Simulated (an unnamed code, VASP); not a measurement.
## SnO2 (amorphous SnO2) in two plane-wave programs

Wanted: the spread between two codes on one cell, functional and k mesh. The cell is taken from a series of runs on this material, whose earlier steps may have relaxed, scaled, displaced or heated it; both programs get it as it stands.

Method: plane waves, with VASP 6.6.1 beside it; r2SCAN, in the unnamed code.

## Step 1: The structure

The cell holds 72 atoms: 24 Sn and 48 O. Cell: a = 9.851 Å, b = 9.851 Å, c = 9.851 Å, α = 90.0°, β = 90.0°, γ = 90.0°. As first built, before any earlier steps moved the atoms or strained the cell (in the runner's words): 72 atoms (24 Sn, 48 O) placed at random at 6.03 g/cm^3, melted at 5000 K for 10 ps at fixed volume with the Morse and Coulomb pair potential with partial charges (Pedone, Malavasi, Menziani, Cormack and Segre, J. Phys. Chem. B 110, 11780 (2006)). Quenched from 5000 K to 300 K at 50 K/ps and fixed volume, held 10 ps at zero pressure, then minimised at fixed cell.

## Step 2: VASP: single point, r2SCAN

With cell and atoms fixed, the geometry can't cause a difference; cores, projectors, grids and the points listed under the comparison can.

Lines of VASP's logs that name or quote its potential files are left out.

The input, INCAR:

```
SYSTEM = SnO2
PREC = Accurate
ENCUT = 580
EDIFF = 1E-06
NELM = 120
ISMEAR = -1
SIGMA = 0.05
LREAL = Auto
ALGO = Normal
METAGGA = R2SCAN
LASPH = .TRUE.
NBANDS = 368
LORBIT = 11
LWAVE = .FALSE.
LCHARG = .FALSE.
ISIF = 2
GGA_COMPAT = .FALSE.
EFERMI = MIDGAP
LMIXTAU = .TRUE.
NCORE = 2
```

The input, POSCAR:

```
SnO2
1.0
    9.8508900000      0.0000000000      0.0000000000
    0.0000000000      9.8508900000      0.0000000000
    0.0000000000      0.0000000000      9.8508900000
Sn O
24 48
Direct
    0.7309100000      0.6731800000      0.3311800000
    0.0472800000      0.2231200000      0.4301300000
    0.5076800000      0.1818600000      0.0993800000
    0.7740800000      0.4641400000      0.5757400000
    0.2210400000      0.7010400000      0.3879400000
    0.4928400000      0.7183500000      0.5970500000
    0.9846800000      0.2044600000      0.9412400000
    0.2075500000      0.4683600000      0.7490400000
    0.2090500000      0.0366500000      0.1742500000
    0.5796800000      0.9969500000      0.4780400000
    0.8305100000      0.0265500000      0.2392200000
    0.9827600000      0.7261000000      0.1195700000
    0.8347600000      0.5387900000      0.9372200000
    0.9948400000      0.6906100000      0.6404800000
    0.2534400000      0.8045400000      0.8934600000
    0.3666100000      0.2952000000      0.4369500000
    0.4969100000      0.8580000000      0.1297700000
    0.2019600000      0.9867200000      0.6004300000
    0.4643500000      0.5439400000      0.0561600000
    0.1200700000      0.4241000000      0.1804700000
    0.7919200000      0.9249600000      0.8701800000
    0.8130600000      0.1384000000      0.6261700000
    0.5272100000      0.3858000000      0.7745900000
    0.7544600000      0.3707800000      0.2036800000
    0.8758400000      0.5406100000      0.7410000000
    0.5752000000      0.9649300000      0.2752000000
    0.3803800000      0.0132400000      0.0640100000
    0.3648300000      0.3727200000      0.6355600000
    0.6378400000      0.9211400000      0.9974800000
    0.3633600000      0.1901500000      0.2465000000
    0.8547200000      0.7429400000      0.9643800000
    0.7046400000      0.1757800000      0.1785900000
    0.3651500000      0.4757500000      0.8786000000
    0.8923100000      0.8380200000      0.7199400000
    0.6307600000      0.5242500000      0.9238900000
    0.4012900000      0.9164600000      0.5483800000
    0.5291000000      0.1904800000      0.4739800000
    0.0908200000      0.3219200000      0.8147100000
    0.8458900000      0.3441800000      0.0003200000
    0.8509400000      0.8248400000      0.2476500000
    0.5563700000      0.3831700000      0.1460800000
    0.6653600000      0.9984900000      0.6692800000
    0.3917400000      0.7449800000      0.7579000000
    0.0426100000      0.0637700000      0.2935400000
    0.1268400000      0.8542000000      0.0553700000
    0.8631300000      0.6347800000      0.4898700000
    0.3843800000      0.6293700000      0.4581700000
    0.5137200000      0.2398800000      0.9112000000
    0.1296100000      0.8106600000      0.5307400000
    0.2380600000      0.1494100000      0.4950800000
    0.1320900000      0.2210400000      0.0814900000
    0.6931600000      0.3078600000      0.6850100000
    0.9078100000      0.0334800000      0.0506800000
    0.1331100000      0.6680100000      0.8033400000
    0.2814200000      0.8670200000      0.2812100000
    0.7806100000      0.0677000000      0.4320800000
    0.8653300000      0.1105200000      0.8146700000
    0.2037000000      0.9679500000      0.7943200000
    0.9455300000      0.3259600000      0.2623900000
    0.1286100000      0.5449200000      0.5800000000
    0.3011700000      0.4985000000      0.1591300000
    0.0329000000      0.5368400000      0.0296700000
    0.6995900000      0.4636100000      0.3822700000
    0.5969700000      0.5514700000      0.6454900000
    0.0834800000      0.6341800000      0.2677900000
    0.5715800000      0.6822100000      0.1979600000
    0.0134600000      0.0811600000      0.5810900000
    0.8134700000      0.5658600000      0.1641700000
    0.6314100000      0.7867800000      0.4703900000
    0.9018500000      0.3116500000      0.5344500000
    0.3847900000      0.7319000000      0.0254900000
    0.1841500000      0.3613000000      0.3650700000
```

The input, KPOINTS:

```
Automatic mesh
0
Gamma
1 1 1
0 0 0
```

Potentials, in the order of the species: Sn_d and O (PBE family, release 64).

The run is started by

```sh
> mpirun -np 8 vasp_gam
```

Numbers of over 12 decimals in the logs are rounded to 6 here.

What it wrote:

```text
[banner, memory and clock lines left out]
running    8 mpi-ranks, on    1 nodes
[...]
|                                                                             |
|               ----> ADVICE to this user running VASP <----                  |
|                                                                             |
|     You enforced a specific xc type in the INCAR file but a different       |
|     [... a line on the potential file left out ...]
|     I HOPE YOU KNOW WHAT YOU ARE DOING!                                     |
|                                                                             |

 LDA part: xc-table for (None), standard interpolation
 POSCAR, INCAR and KPOINTS ok, starting setup
[...]
entering main loop
       N       E                     dE             d eps       ncg     rms          rms(c)
DAV:   1     0.182482662921E+05    0.18248E+05   -0.26812E+05   752   0.328E+03
DAV:   2     0.383534588621E+04   -0.14413E+05   -0.13795E+05   736   0.105E+03
DAV:   3    -0.518570698611E+03   -0.43539E+04   -0.40865E+04   776   0.409E+02
DAV:   4    -0.118612079172E+04   -0.66755E+03   -0.64909E+03   840   0.172E+02
[...]
DAV:  23    -0.992861335538E+03   -0.18345E-04   -0.78059E-06   664   0.746E-03    0.236E-03
DAV:  24    -0.992861336579E+03   -0.10406E-05   -0.18409E-06   480   0.545E-03    0.146E-03
DAV:  25    -0.992861336397E+03    0.18154E-06   -0.43958E-07   440   0.291E-03
   1 F= -.99286134E+03 E0= -.99286083E+03  d E =-.102055E-02
```

From OUTCAR (step 2):

```text
  Total        2.0242294      7.7458446     17.9152752      3.0664591     -3.8434290      7.1527135
  in kB        3.3926879     12.9823393     30.0267037      5.1395056     -6.4417376     11.9882282
  external PRESSURE =      15.4672436 kB  Pullay stress =       0.0000000 kB

 POSITION                                       TOTAL-FORCE (eV/Angst)
 -----------------------------------------------------------------------------------
      7.20011      6.63142      3.26242        -0.335681     -0.628797     -0.239497
      0.46575      2.19793      4.23716        -0.130326     -0.655527     -0.266390
      5.00110      1.79148      0.97898         0.056706      0.506670      0.074087
      7.62538      4.57219      5.67155        -0.299117      0.602203     -0.062154
      2.17744      6.90587      3.82155         0.843378      1.004731     -0.062725
      4.85491      7.07639      5.88147        -1.039072      0.533927      0.546288
      9.69997      2.01411      9.27205         0.448844      0.899493      0.971415
      2.04455      4.61376      7.37871        -0.245182      0.640728      0.174403
      2.05933      0.36104      1.71652        -0.101577     -0.331176      0.840355
      5.71036      9.82084      4.70912        -0.899280     -0.167650     -0.277097
      8.18126      0.26154      2.35653         0.103440      0.171516     -0.297125
      9.68106      7.15273      1.17787         0.486030     -0.114952     -0.383922
      8.22313      5.30756      9.23245        -0.216859     -0.312108      0.135664
      9.80006      6.80312      6.30930         0.229430     -0.123529      1.033253
[...]
-----------------------------------------------------------------------------------
    total drift:                               -0.010824      0.013465      0.000998

  FREE ENERGIE OF THE ION-ELECTRON SYSTEM (eV)
  ---------------------------------------------------
  free  energy   TOTEN  =      -992.8613363972 eV

  energy  without entropy=     -992.8603158456  energy(sigma->0) =     -992.86082612

[... 3 further parts left out ...]
[key lines of the parts left out:]
E-fermi :   5.2743
```

The run ends at a pressure of 1.55 GPa, with forces up to 1.6 eV/Å.

(Part 1 of 2 ends here.)

[Lines on the potential files, build, host, timing and source positions are cut from VASP's logs without a mark.]

[Logs are printed without paths, hosts, clocks, repeated set-up lines and the standing remarks that a program may print on its own settings, such as how far it seeks lower states.]

[Hosts, paths, dates, database ids (printed as entryN), source tags and the programs' standing remarks are cut or masked in the printed files.]

[VASP runs that did not converge can be left out without a line of their own.]
